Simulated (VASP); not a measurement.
# LaCo2P2: magnetic moments, functional by functional

Aim: the magnetic moments of LaCo2P2 at several levels of theory. The starting structure is a computed structure from the Materials Project. The reference starts from ferromagnetic moments.

Main program and level: VASP 6.6.1; Kohn-Sham DFT with plane waves and PAW; PBEsol, LDA, PBE and r2SCAN.

## (1) The structure

The structure is tetragonal, space group I4/mmm (No. 139). Conventional cell: a = 3.800 Å, b = 3.800 Å, c = 11.014 Å, α = 90.00°, β = 90.00°, γ = 90.00°. La has 8 P at 3.15 Å and 8 Co at 3.35 Å nearest. Co has 4 P at 2.20 Å and 4 Co at 2.69 Å and 4 La at 3.35 Å nearest. Nearest to P lie 4 Co at 2.20 Å and 4 La at 3.15 Å. Farther neighbours are not listed.

As a file:

```
La Co P
1.0
    -1.90019    1.90019    5.50705
     1.90019   -1.90019    5.50705
     1.90019    1.90019   -5.50705
La Co P
1 2 2
Direct
  0.00000 0.00000 0.00000
  0.25000 0.75000 0.50000
  0.75000 0.25000 0.50000
  0.64965 0.64965 0.00000
  0.35035 0.35035 0.00000
```

## (2) Run with PBEsol

PBEsol restores the gradient expansion of exchange and is tuned for the cells of solids.

Contents of INCAR:

```
SYSTEM = LaCo2P2
PREC = Accurate
ENCUT = 400
EDIFF = 1E-06
NELM = 150
ISMEAR = 1
SIGMA = 0.15
LREAL = .FALSE.
ALGO = Normal
GGA = PS
NBANDS = 28
ISPIN = 2
MAGMOM = 0 2 2 0 0
LMAXMIX = 6
AMIX = 0.2
BMIX = 1E-04
AMIX_MAG = 0.8
BMIX_MAG = 1E-04
LORBIT = 11
LWAVE = .FALSE.
LCHARG = .FALSE.
KPAR = 4
```

Contents of POSCAR:

```
LaCo2P2
1.0
   -1.9001893235      1.9001893235      5.5070500327
    1.9001893235     -1.9001893235      5.5070500327
    1.9001893235      1.9001893235     -5.5070500327
La Co P
1 2 2
Direct
    0.0000000000      0.0000000000      0.0000000000
    0.2500000000      0.7500000000      0.5000000000
    0.7500000000      0.2500000000      0.5000000000
    0.6496509100      0.6496509100      0.0000000000
    0.3503490900      0.3503490900      0.0000000000
```

Contents of KPOINTS:

```
Automatic mesh
0
Gamma
12 12 12
0 0 0
```

PAW data sets: La, Co and P (PBE family, release 64).

Launch:

```sh
mpirun -np 4 vasp_std
```

The program printed:

```text
[banner, memory and clock lines left out]
running    4 mpi-ranks, on    1 nodes
 distrk:  each k-point on    1 cores,    4 groups
 distr:  one band on    1 cores,    1 groups

 POSCAR found type information on POSCAR LaCoP
 POSCAR found :  3 types and       5 ions
|                                                                             |
|               ----> ADVICE to this user running VASP <----                  |
|                                                                             |
|     You enforced a specific xc type in the INCAR file but a different       |
|     [... a line on the potential file left out ...]
|     I HOPE YOU KNOW WHAT YOU ARE DOING!                                     |
|                                                                             |

 LDA part: xc-table for (Slater+PW92), standard interpolation
 POSCAR, INCAR and KPOINTS ok, starting setup
 FFT: planning ... GRIDC
 FFT: planning ... GRID_SOFT
 FFT: planning ... GRID
 WAVECAR not read
 entering main loop
       N       E                     dE             d eps       ncg     rms          rms(c)
DAV:   1     0.267522459694E+03    0.26752E+03   -0.12681E+04 18872   0.156E+03
DAV:   2     0.381334165929E+01   -0.26371E+03   -0.24634E+03 19632   0.301E+02
DAV:   3    -0.385816521906E+02   -0.42395E+02   -0.39978E+02 24716   0.130E+02
DAV:   4    -0.422228467040E+02   -0.36412E+01   -0.34847E+01 33448   0.397E+01
DAV:   5    -0.423923598696E+02   -0.16951E+00   -0.16708E+00 28528   0.762E+00    0.271E+01
DAV:   6    -0.470843251321E+02   -0.46920E+01   -0.16318E+02 32412   0.129E+02    0.287E+01
DAV:   7    -0.377838851444E+02    0.93004E+01   -0.34298E+01 28320   0.768E+01    0.101E+01
DAV:   8    -0.379031659767E+02   -0.11928E+00   -0.12154E+01 33164   0.212E+01    0.737E+00
DAV:   9    -0.377422844596E+02    0.16088E+00   -0.20922E+00 32184   0.132E+01    0.202E+00
DAV:  10    -0.377178247733E+02    0.24460E-01   -0.20028E-01 32612   0.356E+00    0.149E+00
DAV:  11    -0.377063429820E+02    0.11482E-01   -0.47313E-02 30988   0.164E+00    0.656E-01
DAV:  12    -0.377063644168E+02   -0.21435E-04   -0.71368E-03 33376   0.582E-01    0.351E-01
DAV:  13    -0.377065717352E+02   -0.20732E-03   -0.16357E-03 32060   0.299E-01    0.183E-01
DAV:  14    -0.377067279143E+02   -0.15618E-03   -0.69213E-04 31616   0.161E-01    0.846E-02
DAV:  15    -0.377068145822E+02   -0.86668E-04   -0.38979E-04 34520   0.132E-01    0.474E-02
DAV:  16    -0.377068607334E+02   -0.46151E-04   -0.16206E-04 33856   0.886E-02    0.309E-02
DAV:  17    -0.377068614818E+02   -0.74838E-06   -0.26188E-05 34248   0.402E-02    0.203E-02
DAV:  18    -0.377068676832E+02   -0.62015E-05   -0.47737E-05 29352   0.433E-02    0.983E-03
DAV:  19    -0.377068668336E+02    0.84964E-06   -0.54793E-06 28632   0.188E-02
   1 F= -.37706867E+02 E0= -.37707584E+02  d E =0.215127E-02  mag=     1.0017
```

Elapsed: 21 min, on 4 MPI ranks of AMD EPYC 7R43, shared host; peak memory 2.4 GiB.

The logs omit lines about the potential files and the build; timing stands in the text.

From OUTCAR (step 2):

```text
ion  position               nearest neighbor table
   1  0.000  0.000  0.000-   4 3.15   4 3.15   5 3.15   4 3.15   5 3.15   5 3.15   4 3.15   5 3.15
                             2 3.35   3 3.35   3 3.35   2 3.35   3 3.35   2 3.35   2 3.35   3 3.35
   2  0.250  0.750  0.500-   5 2.20   4 2.20   5 2.20   4 2.20   3 2.69   3 2.69   3 2.69   3 2.69
                             1 3.35   1 3.35   1 3.35   1 3.35
   3  0.750  0.250  0.500-   5 2.20   4 2.20   5 2.20   4 2.20   2 2.69   2 2.69   2 2.69   2 2.69
                             1 3.35   1 3.35   1 3.35   1 3.35
   4  0.650  0.650  0.000-   2 2.20   3 2.20   2 2.20   3 2.20   1 3.15   1 3.15   1 3.15   1 3.15

  LATTYP: Found a body centered tetragonal cell.
 ALAT       =     3.8003786470
 C/A-ratio  =     2.8981586017

 Subroutine GETGRP returns: Found 16 space group operations
 (whereof 16 operations were pure point group operations)

The static configuration has the point symmetry D_4h.

 Found    163 irreducible k-points:

   k-points           NKPTS =    163   k-points in BZ     NKDIM =    163   number of bands    NBANDS=     28

   dimension x,y,z NGX =    40 NGY =   40 NGZ =   40
   dimension x,y,z NGXF=    80 NGYF=   80 NGZF=   80

   ENCUT  =  400.0 eV  29.40 Ry    5.42 a.u.   9.99  9.99  9.99*2*pi/ulx,y,z

   NELECT =      39.0000    total number of electrons

 k-points in reciprocal lattice and weights: Automatic mesh
   0.00000000  0.00000000  0.00000000       0.001
   0.08333333  0.00000000 -0.00000000       0.005
   0.16666667  0.00000000  0.00000000       0.005
   0.25000000  0.00000000 -0.00000000       0.005
   0.33333333 -0.00000000  0.00000000       0.005
   0.41666667  0.00000000 -0.00000000       0.005
   0.50000000  0.00000000 -0.00000000       0.002
   0.08333333  0.08333333 -0.00000000       0.005
   0.16666667  0.08333333 -0.00000000       0.009
[...]
-0.41666667 -0.41666667  0.41666667       0.001
   0.50000000  0.50000000  0.50000000       0.001

 average (electrostatic) potential at core
       1 -93.6955       2 -78.4221       3 -78.4221       4 -78.7575       5 -78.7575

 E-fermi :   9.9801

 spin component 1
 k-point     1 :       0.0000    0.0000    0.0000
  band No.  band energies     occupation
    ...
     16       8.6239      1.00000
     17       8.8507      1.00000
     18       8.8507      1.00000
     19       9.2128      1.00000
     20       9.2342      1.00000
     21      11.5110     -0.00000
     22      11.5110     -0.00000
     23      11.9783     -0.00000
     24      12.1330     -0.00000
     25      12.4526     -0.00000
    ...

 k-point     2 :       0.0833    0.0000   -0.0000
  band No.  band energies     occupation
    ...
     16       8.5888      1.00000
     17       8.7611      1.00000
     18       8.8014      1.00000
     19       9.2967      1.00000
     20       9.3102      1.00000
     21      11.4023     -0.00000
     22      11.4142     -0.00000
     23      12.0442     -0.00000
     24      12.1436     -0.00000
     25      12.4478     -0.00000
    ...

 k-point     3 :       0.1667    0.0000    0.0000
  band No.  band energies     occupation
    ...
     16       8.4758      1.00000
     17       8.5753      1.00000
     18       8.6824      1.00000
     19       9.3889      1.00000
     20       9.5224      1.00007
     21      11.1295     -0.00000
     22      11.3243     -0.00000
     23      12.1474     -0.00000
     24      12.1650     -0.00000
     25      12.4349     -0.00000
    ...

 k-point     4 :       0.2500    0.0000   -0.0000
  band No.  band energies     occupation
    ...
     16       8.3366      1.00000
     17       8.3418      1.00000
     18       8.5902      1.00000
     19       9.3853      1.00000
     20       9.7884      1.03506
     21      10.8377     -0.00000
     22      11.5176     -0.00000
     23      11.9605     -0.00000
     24      12.2102     -0.00000
     25      12.4222     -0.00000
    ...

 k-point     5 :       0.3333   -0.0000    0.0000
  band No.  band energies     occupation
    ...
     15       8.0602      1.00000
     16       8.0720      1.00000
     17       8.2487      1.00000
     18       8.5221      1.00000
     19       9.4537      1.00000
     20       9.9970      0.40527
     21      10.7225     -0.00000
     22      11.4800     -0.00000
     23      11.8715     -0.00000
     24      12.2691     -0.00000
    ...

 k-point     6 :       0.4167    0.0000   -0.0000
  band No.  band energies     occupation
    ...
     15       7.7821      1.00000
     16       7.8743      1.00000
     17       8.1987      1.00000
     18       8.3872      1.00000
     19       9.7645      1.03036
     20      10.0127      0.32038
     21      10.8924     -0.00000
     22      10.9040     -0.00000
     23      12.1113     -0.00000
     24      12.3124     -0.00000
    ...

  Total       -2.2265715     -2.2265715     -1.2774517      0.0000000      0.0000000      0.0000000
  in kB      -44.8512410    -44.8512410    -25.7325201      0.0000000      0.0000000      0.0000000
  external PRESSURE =     -38.4783340 kB  Pullay stress =       0.0000000 kB

  energy-cutoff  :      400.00
  volume of cell :       79.54
      direct lattice vectors                 reciprocal lattice vectors
    -1.900189324  1.900189324  5.507050033     0.000000000  0.263131675  0.090792711
     1.900189324 -1.900189324  5.507050033     0.263131675  0.000000000  0.090792711
     1.900189324  1.900189324 -5.507050033     0.263131675  0.263131675  0.000000000

 POSITION                                       TOTAL-FORCE (eV/Angst)
 -----------------------------------------------------------------------------------
      0.00000      0.00000      0.00000         0.000000      0.000000      0.000000
      1.90019      0.00000      2.75353         0.000000      0.000000      0.000000
      0.00000      1.90019      2.75353         0.000000      0.000000     -0.000000
      0.00000      0.00000      7.15532         0.000000      0.000000     -0.327555
      0.00000      0.00000      3.85878        -0.000000     -0.000000      0.327555
 -----------------------------------------------------------------------------------
    total drift:                               -0.000000     -0.000000     -0.000000

  FREE ENERGIE OF THE ION-ELECTRON SYSTEM (eV)
  ---------------------------------------------------
  free  energy   TOTEN  =       -37.7068668336 eV

  energy  without entropy=      -37.7090181039  energy(sigma->0) =      -37.70758392

 total charge
# of ion       s       p       d       f       tot
--------------------------------------------------
    1        2.022   5.629   0.746   0.163   8.560
    2        0.461   0.607   7.505   0.000   8.574
    3        0.461   0.607   7.505   0.000   8.574
    4        1.021   1.464   0.000   0.000   2.485
    5        1.021   1.464   0.000   0.000   2.485
--------------------------------------------------
tot          4.987   9.772  15.756   0.163  30.677

 magnetization (x)
# of ion       s       p       d       f       tot
--------------------------------------------------
    1       -0.001   0.001   0.008  -0.001   0.007
    2        0.008  -0.000   0.483   0.000   0.490
    3        0.008  -0.000   0.483   0.000   0.490
    4        0.001   0.006   0.000   0.000   0.008
    5        0.001   0.006   0.000   0.000   0.008
--------------------------------------------------
tot          0.018   0.013   0.974  -0.001   1.003

[... 6 further parts left out ...]
```

The PAW data sets were made with PBE, which is usual practice but a small mismatch for other functionals. At this level the cell is under a tension of 3.8 GPa, so at these settings it is away from equilibrium.

PBEsol: the moments inside the Co spheres have a mean size of 0.49 μB, and the cell carries 1.00 μB, with no gap.

## (3) Run with LDA

LDA, the lowest rung, knows the local density alone.

INCAR, as its differences from that of step 2:

```diff
@@ -9,3 +9,3 @@
 ALGO = Normal
-GGA = PS
+GGA = CA
 NBANDS = 28
```

POSCAR is that of step 2.

KPOINTS is that of step 2.

Potentials, in the order of the species: La, Co and P (LDA family, release 64).

Launch:

```sh
mpirun -np 4 vasp_std
```

The program printed:

```text
[banner, memory and clock lines left out]
running    4 mpi-ranks, on    1 nodes
[...]
LDA part: xc-table for (Slater(with rela. corr.)+CA(PZ))
 , standard interpolation
 POSCAR, INCAR and KPOINTS ok, starting setup
[...]
entering main loop
       N       E                     dE             d eps       ncg     rms          rms(c)
DAV:   1     0.264121053787E+03    0.26412E+03   -0.12699E+04 18896   0.158E+03
DAV:   2     0.221714435420E+01   -0.26190E+03   -0.24448E+03 19564   0.302E+02
DAV:   3    -0.396228255757E+02   -0.41840E+02   -0.39337E+02 24408   0.131E+02
DAV:   4    -0.433048559841E+02   -0.36820E+01   -0.35070E+01 33432   0.400E+01
[...]
DAV:  15    -0.394475412309E+02    0.61656E-05   -0.45561E-05 30176   0.479E-02    0.305E-02
DAV:  16    -0.394475421494E+02   -0.91849E-06   -0.16828E-05 30980   0.283E-02    0.112E-02
DAV:  17    -0.394475422385E+02   -0.89126E-07   -0.20785E-06 21812   0.146E-02
   1 F= -.39447542E+02 E0= -.39448798E+02  d E =0.376596E-02  mag=     0.9104
```

Elapsed: 21 min, on 4 MPI ranks; peak memory 2 GiB; 82 min of CPU time.

Parts of OUTCAR (step 3):

```text
  Total       -4.1960839     -4.1960839     -2.5924318      0.0000000      0.0000000     -0.0000000
  in kB      -84.5243784    -84.5243784    -52.2209977      0.0000000      0.0000000     -0.0000000
  external PRESSURE =     -73.7565848 kB  Pullay stress =       0.0000000 kB

 POSITION                                       TOTAL-FORCE (eV/Angst)
 -----------------------------------------------------------------------------------
      0.00000      0.00000      0.00000         0.000000      0.000000      0.000000
      1.90019      0.00000      2.75353         0.000000      0.000000      0.000000
      0.00000      1.90019      2.75353         0.000000      0.000000     -0.000000
      0.00000      0.00000      7.15532        -0.000000     -0.000000     -0.069632
      0.00000      0.00000      3.85878         0.000000      0.000000      0.069632
 -----------------------------------------------------------------------------------
    total drift:                                0.000000     -0.000000     -0.000000

  FREE ENERGIE OF THE ION-ELECTRON SYSTEM (eV)
  ---------------------------------------------------
  free  energy   TOTEN  =       -39.4475422385 eV

  energy  without entropy=      -39.4513082013  energy(sigma->0) =      -39.44879756

 magnetization (x)
# of ion       s       p       d       f       tot
--------------------------------------------------
    1       -0.000   0.001   0.008  -0.001   0.008
    2        0.007   0.001   0.431   0.000   0.439
    3        0.007   0.001   0.431   0.000   0.439
    4        0.001   0.007   0.000   0.000   0.008
    5        0.001   0.007   0.000   0.000   0.008
--------------------------------------------------
tot          0.016   0.017   0.869  -0.001   0.901

[... 2 parts as in an earlier step ...]

[... 1 further part left out ...]
[key lines of the parts left out:]
E-fermi :   9.9289
```

LDA: the moments inside the Co spheres have a mean size of 0.44 μB, and the cell carries 0.91 μB, with no gap.

## (4) Run with PBE

PBE, the usual starting point, adds the gradient of the density.

INCAR, as its differences from that of step 3:

```diff
@@ -9,3 +9,3 @@
 ALGO = Normal
-GGA = CA
+GGA = PE
 NBANDS = 28
```

POSCAR is that of step 3.

KPOINTS is that of step 3.

The projector-augmented-wave data sets are La, Co and P (PBE family, release 64).

Launch:

```sh
mpirun -np 4 vasp_std
```

The program printed:

```text
[banner, memory and clock lines left out]
running    4 mpi-ranks, on    1 nodes
[...]
LDA part: xc-table for (Slater+PW92), standard interpolation
 POSCAR, INCAR and KPOINTS ok, starting setup
[...]
entering main loop
       N       E                     dE             d eps       ncg     rms          rms(c)
DAV:   1     0.271083178709E+03    0.27108E+03   -0.12718E+04 18880   0.156E+03
DAV:   2     0.711962954379E+01   -0.26396E+03   -0.24646E+03 19632   0.301E+02
DAV:   3    -0.352077046446E+02   -0.42327E+02   -0.39925E+02 24772   0.130E+02
DAV:   4    -0.387716828270E+02   -0.35640E+01   -0.34158E+01 33308   0.395E+01
[...]
DAV:  15    -0.347596711150E+02   -0.15314E-04   -0.11364E-04 32296   0.856E-02    0.316E-02
DAV:  16    -0.347596743990E+02   -0.32840E-05   -0.38666E-05 30276   0.571E-02    0.970E-03
DAV:  17    -0.347596735230E+02    0.87609E-06   -0.31545E-06 23728   0.155E-02
   1 F= -.34759674E+02 E0= -.34760261E+02  d E =0.176177E-02  mag=     1.0152
```

Wall time 17 min (4 MPI ranks); peak memory 2.4 GiB.

OUTCAR, selected parts (step 4):

```text
  Total        0.6058117      0.6058117      1.1896557      0.0000000      0.0000000     -0.0000000
  in kB       12.2032497     12.2032497     23.9639881      0.0000000      0.0000000     -0.0000000
  external PRESSURE =      16.1234958 kB  Pullay stress =       0.0000000 kB

 POSITION                                       TOTAL-FORCE (eV/Angst)
 -----------------------------------------------------------------------------------
      0.00000      0.00000      0.00000         0.000000      0.000000     -0.000000
      1.90019      0.00000      2.75353         0.000000      0.000000     -0.000000
      0.00000      1.90019      2.75353         0.000000      0.000000     -0.000000
      0.00000      0.00000      7.15532        -0.000000     -0.000000     -0.537284
      0.00000      0.00000      3.85878        -0.000000     -0.000000      0.537284
 -----------------------------------------------------------------------------------
    total drift:                                0.000000     -0.000000     -0.000000

  FREE ENERGIE OF THE ION-ELECTRON SYSTEM (eV)
  ---------------------------------------------------
  free  energy   TOTEN  =       -34.7596735230 eV

  energy  without entropy=      -34.7614352916  energy(sigma->0) =      -34.76026078

 magnetization (x)
# of ion       s       p       d       f       tot
--------------------------------------------------
    1       -0.000   0.001   0.007  -0.001   0.007
    2        0.008  -0.001   0.493   0.000   0.499
    3        0.008  -0.001   0.493   0.000   0.499
    4        0.002   0.006   0.000   0.000   0.008
    5        0.002   0.006   0.000   0.000   0.008
--------------------------------------------------
tot          0.018   0.011   0.993  -0.001   1.021

[... 2 parts as in an earlier step ...]

[... 1 further part left out ...]
[key lines of the parts left out:]
E-fermi :  10.1090
```

PBE: the moments inside the Co spheres have a mean size of 0.50 μB, and the cell carries 1.02 μB, with no gap.

(Part 1 of 2 ends here.)

[Lines on the potential files, build, host, timing and source positions are cut from VASP's logs without a mark.]

[Logs are printed without paths, hosts, clocks, repeated set-up lines and the standing remarks that a program may print on its own settings, such as how far it seeks lower states.]

[Hosts, paths, dates, database ids (printed as entryN), source tags and the programs' standing remarks are cut or masked in the printed files.]
